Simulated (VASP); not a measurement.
## VASP 6.6.1 run: CsGeBr$_{3}$

INCAR

```
PREC = Accurate
GGA = PE
EDIFF = 1E-5
LASPH = .TRUE.
LWAVE = .FALSE.
IBRION = -1
ISMEAR = -1
NSW = 0
SIGMA = 0.02
LCHARG = .FALSE.
LREAL = .FALSE.
NELM = 81
ISIF = 2
NBANDS = 23
ENCUT = 520
```

KPOINTS

```
KPOINTS created by Atomic Simulation Environment
0
Gamma
6 6 6
0 0 0
```

POSCAR

```
Cs Ge Br
 1.0000000000000000
     5.5569268768214357    0.0000000000000000    0.0000000000000000
     0.0000000000000000    5.5569268768214357    0.0000000000000000
    -0.0000000000000000    0.0000000000000000    5.5569268768214357
 Cs  Ge  Br
   1   1   3
Cartesian
  0.0000000000000000 -0.0000000000000000 -0.0000000000000000
  2.7784634384107179  2.7784634384107179  2.7784634384107179
  2.7784634384107179  2.7784634384107179  0.0000000000000000
  2.7784634384107179  0.0000000000000000  2.7784634384107179
  0.0000000000000000  2.7784634384107179  2.7784634384107179
```

The recommended PBE PAW datasets give the neutral cell 44 valence electrons.

Command

```
mpirun -np 1 vasp_std
```

Problem. How does this run end, and what does it give?

Solution. It converged. Results: gap between bands v and c on the k mesh 0.63 eV; least direct gap on the k mesh 0.63 eV; pressure 0.7 GPa. Band v is the last that the valence electrons fill when counted band by band, and c is the next.

OSZICAR

```
N       E                     dE             d eps       ncg     rms          rms(c)
DAV:   1     0.427398067728E+03    0.42740E+03   -0.20053E+04  1039   0.246E+03
DAV:   2     0.522996569916E+02   -0.37510E+03   -0.37369E+03  1093   0.557E+02
DAV:   3    -0.129506754958E+02   -0.65250E+02   -0.63799E+02  1123   0.167E+02
DAV:   4    -0.162283662956E+02   -0.32777E+01   -0.32754E+01  1053   0.425E+01
DAV:   5    -0.163243135851E+02   -0.95947E-01   -0.95942E-01  1250   0.668E+00    0.497E+00
DAV:   6    -0.159064043781E+02    0.41791E+00   -0.10713E+00  1180   0.635E+00    0.293E+00
DAV:   7    -0.158802953654E+02    0.26109E-01   -0.50084E-01  1164   0.327E+00    0.970E-01
DAV:   8    -0.158858098134E+02   -0.55144E-02   -0.72580E-02  1133   0.231E+00    0.181E-01
DAV:   9    -0.158853819324E+02    0.42788E-03   -0.12422E-02  1174   0.902E-01    0.748E-02
DAV:  10    -0.158856393110E+02   -0.25738E-03   -0.98115E-04  1103   0.196E-01    0.513E-02
DAV:  11    -0.158856755973E+02   -0.36286E-04   -0.16911E-04  1155   0.993E-02    0.110E-02
DAV:  12    -0.158856776651E+02   -0.20678E-05   -0.56494E-05  1169   0.739E-02
   1 F= -.15885678E+02 E0= -.15885678E+02  d E =-.932458E-09
```

On sound settings PBE gives a gap of 0.63 eV on its mesh and a pressure of 0.7 GPa for the intended cell.

Run time: the VASP run behind this (5 atoms in its input) took 59 s of wall time on one MPI rank of Intel Xeon Platinum 8488C. The host was shared with other jobs.
